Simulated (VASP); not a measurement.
**AlNi3: U from linear response**

What U does AlNi3 call for? The start is a computed cell from the Materials Project.

Calculated with VASP 6.6.1; PBE, spin-polarised from a ferromagnetic start; plane waves and PAW (Ni, Ni, Al), in the first sound run; inputs show where later runs differ.

**1. Starting point**

The structure is cubic, space group Pm-3m (No. 221). The conventional cell has a = 3.523 Å, b = 3.523 Å, c = 3.523 Å, α = 90.00°, β = 90.00°, γ = 90.00°. Ni has 4 Al at 2.49 Å and 8 Ni at 2.49 Å nearest. Nearest to Ni lie 4 Al at 2.49 Å and 8 Ni at 2.49 Å. Nearest to Al lie 12 Ni at 2.49 Å. Farther neighbours are not listed.

**2. Ground state**

The shifted atom is typed as a species of its own, and density and orbitals are saved as the common start.

Input file INCAR:

```
SYSTEM = AlNi3
PREC = Accurate
ENCUT = 350
EDIFF = 1E-06
NELM = 150
ISMEAR = 1
SIGMA = 0.05
LREAL = .FALSE.
ALGO = Normal
GGA = PE
NBANDS = 52
ISPIN = 2
MAGMOM = 1 1 1 1 1 1 0 0
LASPH = .TRUE.
LMAXMIX = 4
LORBIT = 11
LWAVE = .TRUE.
LCHARG = .TRUE.
KPAR = 2
AMIX = 0.2
BMIX = 1E-04
AMIX_MAG = 0.8
BMIX_MAG = 1E-04
```

Input file POSCAR:

```
AlNi3
1.0
    7.0461094534      0.0000000000      0.0000000000
    0.0000000000      3.5230547267      0.0000000000
    0.0000000000      0.0000000000      3.5230547267
Ni Ni Al
1 5 2
Direct
    0.2500000000      0.5000000000      0.0000000000
    0.7500000000      0.5000000000      0.0000000000
    0.2500000000      0.0000000000      0.5000000000
    0.7500000000      0.0000000000      0.5000000000
    0.0000000000      0.5000000000      0.5000000000
    0.5000000000      0.5000000000      0.5000000000
    0.0000000000      0.0000000000      0.0000000000
    0.5000000000      0.0000000000      0.0000000000
```

Input file KPOINTS:

```
Automatic mesh
0
Gamma
2 4 4
0 0 0
```

The projector-augmented-wave data sets are Ni, Ni and Al (PBE family, release 64).

On the command line:

```bash
mpirun -np 2 vasp_std
```

The program printed:

```text
[banner, memory and clock lines left out]
running    2 mpi-ranks, on    1 nodes
 distrk:  each k-point on    1 cores,    2 groups
 distr:  one band on    1 cores,    1 groups

 POSCAR found type information on POSCAR NiNiAl
 POSCAR found :  3 types and       8 ions
 LDA part: xc-table for (Slater+PW92), standard interpolation
 POSCAR, INCAR and KPOINTS ok, starting setup
 FFT: planning ... GRIDC
 FFT: planning ... GRID_SOFT
 FFT: planning ... GRID
 WAVECAR not read
 entering main loop
       N       E                     dE             d eps       ncg     rms          rms(c)
DAV:   1     0.398715050149E+03    0.39872E+03   -0.20531E+04  3752   0.125E+03
DAV:   2    -0.164902174580E+02   -0.41521E+03   -0.38635E+03  3744   0.294E+02
DAV:   3    -0.509605871178E+02   -0.34470E+02   -0.31451E+02  4032   0.104E+02
DAV:   4    -0.517593259581E+02   -0.79874E+00   -0.79627E+00  4204   0.175E+01
DAV:   5    -0.517835249561E+02   -0.24199E-01   -0.24197E-01  4812   0.230E+00    0.289E+01
DAV:   6    -0.442164584535E+02    0.75671E+01   -0.20707E+01  4604   0.571E+01    0.101E+01
DAV:   7    -0.440736494451E+02    0.14281E+00   -0.13341E+00  4636   0.111E+01    0.680E+00
DAV:   8    -0.439116805696E+02    0.16197E+00   -0.94797E-02  4600   0.210E+00    0.369E+00
DAV:   9    -0.438838011143E+02    0.27879E-01   -0.74706E-02  4880   0.377E+00    0.142E+00
DAV:  10    -0.438819104091E+02    0.18907E-02   -0.25067E-02  4596   0.356E+00    0.934E-01
DAV:  11    -0.438830576795E+02   -0.11473E-02   -0.15961E-02  4696   0.223E+00    0.672E-01
DAV:  12    -0.438814409278E+02    0.16168E-02   -0.13629E-02  4600   0.229E+00    0.411E-01
DAV:  13    -0.438802250960E+02    0.12158E-02   -0.47991E-03  4972   0.101E+00    0.178E-01
DAV:  14    -0.438804137077E+02   -0.18861E-03   -0.95215E-04  4880   0.399E-01    0.148E-01
DAV:  15    -0.438803671139E+02    0.46594E-04   -0.49512E-04  4180   0.379E-01    0.946E-02
DAV:  16    -0.438803624944E+02    0.46195E-05   -0.10228E-04  4124   0.150E-01    0.567E-02
DAV:  17    -0.438803671668E+02   -0.46724E-05   -0.24528E-05  4428   0.127E-01    0.440E-02
DAV:  18    -0.438803572146E+02    0.99522E-05   -0.14728E-05  4540   0.885E-02    0.210E-02
DAV:  19    -0.438803574187E+02   -0.20403E-06   -0.43307E-06  3852   0.208E-02
   1 F= -.43880357E+02 E0= -.43879932E+02  d E =-.127547E-02  mag=     0.4174
 writing wavefunctions
```

The job ended after 69 s (2 MPI ranks of Intel Xeon Platinum 8259CL at 2.50GHz (Skylake/Cascade Lake), shared host; peak memory 0.43 GiB).

The logs omit lines about the potential files and the build; timing stands in the text.

From OUTCAR (step 2):

```text
ion  position               nearest neighbor table
   1  0.250  0.500  0.000-   3 2.49   5 2.49   6 2.49   7 2.49   8 2.49   3 2.49   5 2.49   6 2.49
                             3 2.49   7 2.49   8 2.49   3 2.49
   2  0.750  0.500  0.000-   4 2.49   5 2.49   6 2.49   7 2.49   8 2.49   4 2.49   5 2.49   6 2.49
                             4 2.49   7 2.49   8 2.49   4 2.49
   3  0.250  0.000  0.500-   1 2.49   5 2.49   6 2.49   7 2.49   8 2.49   1 2.49   7 2.49   8 2.49
                             1 2.49   5 2.49   6 2.49   1 2.49
   4  0.750  0.000  0.500-   2 2.49   5 2.49   6 2.49   7 2.49   8 2.49   2 2.49   7 2.49   8 2.49
                             2 2.49   5 2.49   6 2.49   2 2.49
   5  0.000  0.500  0.500-   1 2.49   2 2.49   3 2.49   4 2.49   7 2.49   1 2.49   2 2.49   7 2.49
                             3 2.49   4 2.49   7 2.49   7 2.49
   6  0.500  0.500  0.500-   1 2.49   2 2.49   3 2.49   4 2.49   8 2.49   1 2.49   2 2.49   8 2.49
                             3 2.49   4 2.49   8 2.49   8 2.49
   7  0.000  0.000  0.000-   1 2.49   2 2.49   3 2.49   4 2.49   5 2.49   3 2.49   4 2.49   5 2.49
                             1 2.49   2 2.49   5 2.49   5 2.49
   8  0.500  0.000  0.000-   1 2.49   2 2.49   3 2.49   4 2.49   6 2.49   3 2.49   4 2.49   6 2.49
                             1 2.49   2 2.49   6 2.49   6 2.49

  LATTYP: Found a simple tetragonal cell.
 ALAT       =     3.5230547267
 C/A-ratio  =     2.0000000000

 Subroutine GETGRP returns: Found  8 space group operations
 (whereof  4 operations were pure point group operations)

The static configuration has the point symmetry C_2v.
 The point group associated with its full space group is D_2h.

 Found     18 irreducible k-points:

   k-points           NKPTS =     18   k-points in BZ     NKDIM =     18   number of bands    NBANDS=     52

   dimension x,y,z NGX =    48 NGY =   24 NGZ =   24
   dimension x,y,z NGXF=    96 NGYF=   48 NGZF=   48

   ENCUT  =  350.0 eV  25.72 Ry    5.07 a.u.  10.75  5.37  5.37*2*pi/ulx,y,z

   NELECT =      66.0000    total number of electrons

 k-points in reciprocal lattice and weights: Automatic mesh
   0.00000000  0.00000000  0.00000000       0.031
   0.50000000  0.00000000  0.00000000       0.031
   0.00000000  0.25000000  0.00000000       0.062
   0.00000000  0.00000000  0.25000000       0.062
   0.50000000  0.25000000  0.00000000       0.062
   0.50000000  0.00000000  0.25000000       0.062
   0.00000000  0.50000000  0.00000000       0.031
   0.00000000  0.00000000  0.50000000       0.031
   0.50000000  0.50000000  0.00000000       0.031
[...]
0.00000000  0.50000000  0.50000000       0.031
   0.50000000  0.50000000  0.50000000       0.031

 average (electrostatic) potential at core
       1 -81.1951       2 -81.1952       3 -81.1951       4 -81.1952       5 -81.1952
       6 -81.1952       7 -69.6749       8 -69.6749

 E-fermi :   9.9843

 spin component 1
 k-point     1 :       0.0000    0.0000    0.0000
  band No.  band energies     occupation
    ...
     25       8.9828      1.00000
     26       9.4595      1.00000
     27       9.4596      1.00000
     28       9.5240      1.00000
     29       9.8170      1.00001
     30      10.0872     -0.00660
     31      10.0873     -0.00659
     32      10.0873     -0.00657
     33      10.0885     -0.00606
     34      10.7847     -0.00000
    ...

 k-point     2 :       0.5000    0.0000    0.0000
  band No.  band energies     occupation
    ...
     28       9.3342      1.00000
     29       9.4273      1.00000
     30       9.4274      1.00000
     31       9.5674      1.00000
     32       9.5674      1.00000
     33      10.0878     -0.00635
     34      10.0879     -0.00632
     35      12.6223      0.00000
     36      12.6223      0.00000
     37      12.6224      0.00000
    ...

 k-point     3 :       0.0000    0.2500    0.0000
  band No.  band energies     occupation
    ...
     29       9.3343      1.00000
     30       9.3690      1.00000
     31       9.4273      1.00000
     32       9.5674      1.00000
     33       9.6068      1.00000
     34      10.0878     -0.00636
     35      12.3602      0.00000
     36      12.5078      0.00000
     37      12.6223      0.00000
     38      12.6224      0.00000
    ...

 k-point     4 :       0.0000    0.0000    0.2500
  band No.  band energies     occupation
    ...
     29       9.3343      1.00000
     30       9.3690      1.00000
     31       9.4273      1.00000
     32       9.5674      1.00000
     33       9.6068      1.00000
     34      10.0878     -0.00636
     35      12.3602      0.00000
     36      12.5078      0.00000
     37      12.6223      0.00000
     38      12.6224      0.00000
    ...

 k-point     5 :       0.5000    0.2500    0.0000
  band No.  band energies     occupation
    ...
     28       9.2672      1.00000
     29       9.3052      1.00000
     30       9.3052      1.00000
     31       9.7453      1.00000
     32       9.7453      1.00000
     33       9.9868      0.45867
     34       9.9868      0.45812
     35      11.0647      0.00000
     36      11.0647      0.00000
     37      13.8158      0.00000
    ...

 k-point     6 :       0.5000    0.0000    0.2500
  band No.  band energies     occupation
    ...
     28       9.2672      1.00000
     29       9.3052      1.00000
     30       9.3052      1.00000
     31       9.7453      1.00000
     32       9.7453      1.00000
     33       9.9868      0.45838
     34       9.9868      0.45820
     35      11.0647      0.00000
     36      11.0647      0.00000
     37      13.8157      0.00000
    ...

  Total        3.4141921      3.4147069      3.4146679      0.0000000      0.0000000      0.0000000
  in kB       62.5475598     62.5569906     62.5562761      0.0000000      0.0000000      0.0000000
  external PRESSURE =      62.5536088 kB  Pullay stress =       0.0000000 kB

  energy-cutoff  :      350.00
  volume of cell :       87.46
      direct lattice vectors                 reciprocal lattice vectors
     7.046109453  0.000000000  0.000000000     0.141922292  0.000000000  0.000000000
     0.000000000  3.523054727  0.000000000     0.000000000  0.283844583  0.000000000
     0.000000000  0.000000000  3.523054727     0.000000000  0.000000000  0.283844583

 POSITION                                       TOTAL-FORCE (eV/Angst)
 -----------------------------------------------------------------------------------
      1.76153      1.76153      0.00000        -0.000000      0.000000      0.000000
      5.28458      1.76153      0.00000        -0.000000      0.000000      0.000000
      1.76153      0.00000      1.76153        -0.000000      0.000000      0.000000
      5.28458      0.00000      1.76153        -0.000000      0.000000      0.000000
      0.00000      1.76153      1.76153        -0.000022      0.000000      0.000000
      3.52305      1.76153      1.76153         0.000022      0.000000      0.000000
      0.00000      0.00000      0.00000         0.000015      0.000000      0.000000
      3.52305      0.00000      0.00000        -0.000015      0.000000      0.000000
 -----------------------------------------------------------------------------------
    total drift:                                0.000000     -0.000000     -0.000000

  FREE ENERGIE OF THE ION-ELECTRON SYSTEM (eV)
  ---------------------------------------------------
  free  energy   TOTEN  =       -43.8803574187 eV

  energy  without entropy=      -43.8790819490  energy(sigma->0) =      -43.87993226

 total charge
# of ion       s       p       d       tot
------------------------------------------
    1        0.506   0.540   8.397   9.442
    2        0.506   0.540   8.397   9.442
    3        0.506   0.540   8.397   9.442
    4        0.506   0.540   8.397   9.442
    5        0.506   0.540   8.397   9.442
    6        0.506   0.540   8.397   9.442
    7        0.407   0.410   0.000   0.818
    8        0.407   0.410   0.000   0.818
--------------------------------------------------
tot          3.851   4.060  50.379  58.290

 magnetization (x)
# of ion       s       p       d       tot
------------------------------------------
    1        0.001   0.003   0.064   0.067
    2        0.001   0.003   0.064   0.067
    3        0.001   0.003   0.064   0.067
    4        0.001   0.003   0.064   0.067
    5        0.001   0.003   0.064   0.067
    6        0.001   0.003   0.064   0.067
    7        0.003  -0.000   0.000   0.002
    8        0.003  -0.000   0.000   0.002
--------------------------------------------------
tot          0.010   0.015   0.382   0.407

[... 6 further parts left out ...]
```

The k-mesh is coarse for a metal.

This step gave:

- electronic cycles: 19
- electrons: 66
- free energy (TOTEN): -43.88 eV
- energy at zero smearing: -43.88 eV
- Fermi energy: 9.984 eV
- moment of the cell, from the last line of the log: 0.4174 μB
- metallic: yes

Spin moment in the PAW sphere by atom:

```
atom  spin moment in the PAW sphere (μB)
 Ni1                              0.0670
 Ni2                              0.0670
 Ni3                              0.0670
 Ni4                              0.0670
 Ni5                              0.0670
 Ni6                              0.0670
 Al7                              0.0020
 Al8                              0.0020
```

The run ends at a pressure of 6.26 GPa.

**3. Shifted potential, frozen density, alpha -0.2**

This step: PBE, with a shift of one shell's potential, spin-polarised from a ferromagnetic start; plane waves and PAW (Ni, Ni, Al) (VASP 6.6.1).

With the density held, the shell's charge shows the bare response.

Changes to INCAR since step 2:

```diff
@@ -16,4 +16,4 @@
 LORBIT = 11
-LWAVE = .TRUE.
-LCHARG = .TRUE.
+LWAVE = .FALSE.
+LCHARG = .FALSE.
 KPAR = 2
@@ -23 +23,7 @@
 BMIX_MAG = 1E-04
+LDAU = .TRUE.
+LDAUTYPE = 3
+LDAUL = 2 -1 -1
+LDAUU = -0.2 0 0
+LDAUJ = -0.2 0 0
+ICHARG = 11
```

POSCAR is that of step 2.

KPOINTS is that of step 2.

The WAVECAR or CHGCAR of an earlier step is read.

On the command line:

```bash
mpirun -np 2 vasp_std
```

The program printed:

```text
[banner, memory and clock lines left out]
running    2 mpi-ranks, on    1 nodes
 distrk:  each k-point on    1 cores,    2 groups
 distr:  one band on    1 cores,    1 groups

 POSCAR found type information on POSCAR NiNiAl
 POSCAR found :  3 types and       8 ions
 LDA part: xc-table for (Slater+PW92), standard interpolation
 found WAVECAR, reading the header
 WARNING: stress and forces are not correct
 POSCAR, INCAR and KPOINTS ok, starting setup
 FFT: planning ... GRIDC
 FFT: planning ... GRID_SOFT
 FFT: planning ... GRID
 reading WAVECAR
 the WAVECAR file was read successfully
 charge density read from file: CHGCAR, AlNi3
magnetization read from file: component  1
 entering main loop
       N       E                     dE             d eps       ncg     rms          rms(c)
DAV:   1    -0.422089202730E+02   -0.42209E+02   -0.14591E-02  4928   0.259E+00
DAV:   2    -0.422093537225E+02   -0.43345E-03   -0.43345E-03  4080   0.307E-01
DAV:   3    -0.422093552224E+02   -0.15000E-05   -0.14993E-05  4528   0.167E-02
DAV:   4    -0.422093552450E+02   -0.22553E-07   -0.22815E-07  2184   0.203E-03
   1 F= -.42209355E+02 E0= -.42209034E+02  d E =-.964154E-03  mag=     0.4174
```

Run time: 17 s. Hardware: 2 MPI ranks; peak memory 0.42 GiB; 27 s of CPU time.

OUTCAR, selected parts (step 3):

```text
 Found     18 irreducible k-points:

   NELECT =      66.0000    total number of electrons

 E-fermi :  10.0075

 spin component 1
 k-point     1 :       0.0000    0.0000    0.0000
  band No.  band energies     occupation
    ...
     25       9.0305      1.00000
     26       9.4649      1.00000
     27       9.4930      1.00000
     28       9.6033      1.00000
     29       9.8551      1.00007
     30      10.0876     -0.02303
     31      10.0882     -0.02244
     32      10.1409     -0.00053
     33      10.1908     -0.00000
     34      10.7846     -0.00000
    ...

 k-point     2 :       0.5000    0.0000    0.0000
  band No.  band energies     occupation
    ...
     28       9.3395      1.00000
     29       9.4276      1.00000
     30       9.5155      1.00000
     31       9.5677      1.00000
     32       9.6616      1.00000
     33      10.0882     -0.02249
     34      10.1907     -0.00000
     35      12.6224      0.00000
     36      12.6224      0.00000
     37      12.6349      0.00000
    ...

 k-point     3 :       0.0000    0.2500    0.0000
  band No.  band energies     occupation
    ...
     29       9.3417      1.00000
     30       9.4054      1.00000
     31       9.4868      1.00000
     32       9.6187      1.00000
     33       9.6459      1.00000
     34      10.1411     -0.00052
     35      12.3744      0.00000
     36      12.5113      0.00000
     37      12.6290      0.00000
     38      12.6307      0.00000
    ...

 k-point     4 :       0.0000    0.0000    0.2500
  band No.  band energies     occupation
    ...
     29       9.3979      1.00000
     30       9.4295      1.00000
     31       9.4485      1.00000
     32       9.5811      1.00000
     33       9.6605      1.00000
     34      10.0881     -0.02254
     35      12.3794      0.00000
     36      12.5212      0.00000
     37      12.6336      0.00000
     38      12.6344      0.00000
    ...

  Total       -0.3612561     -0.3130439     -0.1087659      0.0000000      0.0000000      0.0000000
  in kB       -6.6181659     -5.7349241     -1.9925767      0.0000000      0.0000000      0.0000000
  external PRESSURE =      -4.7818889 kB  Pullay stress =       0.0000000 kB

 POSITION                                       TOTAL-FORCE (eV/Angst)
 -----------------------------------------------------------------------------------
      1.76153      1.76153      0.00000         0.000000      0.000000      0.000000
      5.28458      1.76153      0.00000         0.000000      0.000000      0.000000
      1.76153      0.00000      1.76153         0.000000      0.000000      0.000000
      5.28458      0.00000      1.76153         0.000000      0.000000      0.000000
      0.00000      1.76153      1.76153        -0.040278      0.000000      0.000000
      3.52305      1.76153      1.76153         0.040278      0.000000      0.000000
      0.00000      0.00000      0.00000        -0.085201      0.000000      0.000000
      3.52305      0.00000      0.00000         0.085201      0.000000      0.000000
 -----------------------------------------------------------------------------------
    total drift:                                0.000000     -0.000000     -0.000000

  FREE ENERGIE OF THE ION-ELECTRON SYSTEM (eV)
  ---------------------------------------------------
  free  energy   TOTEN  =       -42.2093552450 eV

  energy  without entropy=      -42.2083910909  energy(sigma->0) =      -42.20903386

 total charge
# of ion       s       p       d       tot
------------------------------------------
    1        0.508   0.542   8.258   9.308
    2        0.505   0.542   8.424   9.471
    3        0.507   0.546   8.420   9.473
    4        0.508   0.542   8.396   9.446
    5        0.507   0.544   8.408   9.459
    6        0.507   0.544   8.408   9.459
    7        0.409   0.412   0.000   0.821
    8        0.409   0.412   0.000   0.821
--------------------------------------------------
tot          3.861   4.084  50.314  58.258

 magnetization (x)
# of ion       s       p       d       tot
------------------------------------------
    1        0.001   0.003   0.066   0.070
    2       -0.001   0.003   0.068   0.070
    3        0.000   0.002   0.067   0.070
    4        0.001   0.003   0.061   0.065
    5        0.001   0.002   0.064   0.068
    6        0.001   0.002   0.064   0.068
    7        0.002  -0.001   0.000   0.002
    8        0.002  -0.001   0.000   0.002
--------------------------------------------------
tot          0.009   0.015   0.391   0.415

[... 9 parts as in an earlier step ...]

[... 9 further parts left out ...]
```

This step gave:

| Item | Value |
| --- | --- |
| electronic cycles | 4 |
| free energy (TOTEN) | -42.21 eV |
| energy at zero smearing | -42.21 eV |
| Fermi energy | 10.01 eV |

Energy at zero smearing: -42.20903 eV.

(Part 1 of 3 ends here.)

[Lines on the potential files, build, host, timing and source positions are cut from VASP's logs without a mark.]

[Logs are printed without paths, hosts, clocks, repeated set-up lines and the standing remarks that a program may print on its own settings, such as how far it seeks lower states.]

[Hosts, paths, dates, database ids (printed as entryN), source tags and the programs' standing remarks are cut or masked in the printed files.]

[Runs that stopped without an error message from VASP are left out.]

[In band tables of VASP the shares of atoms and orbitals are scaled to a sum of 1 inside the atoms' spheres.]
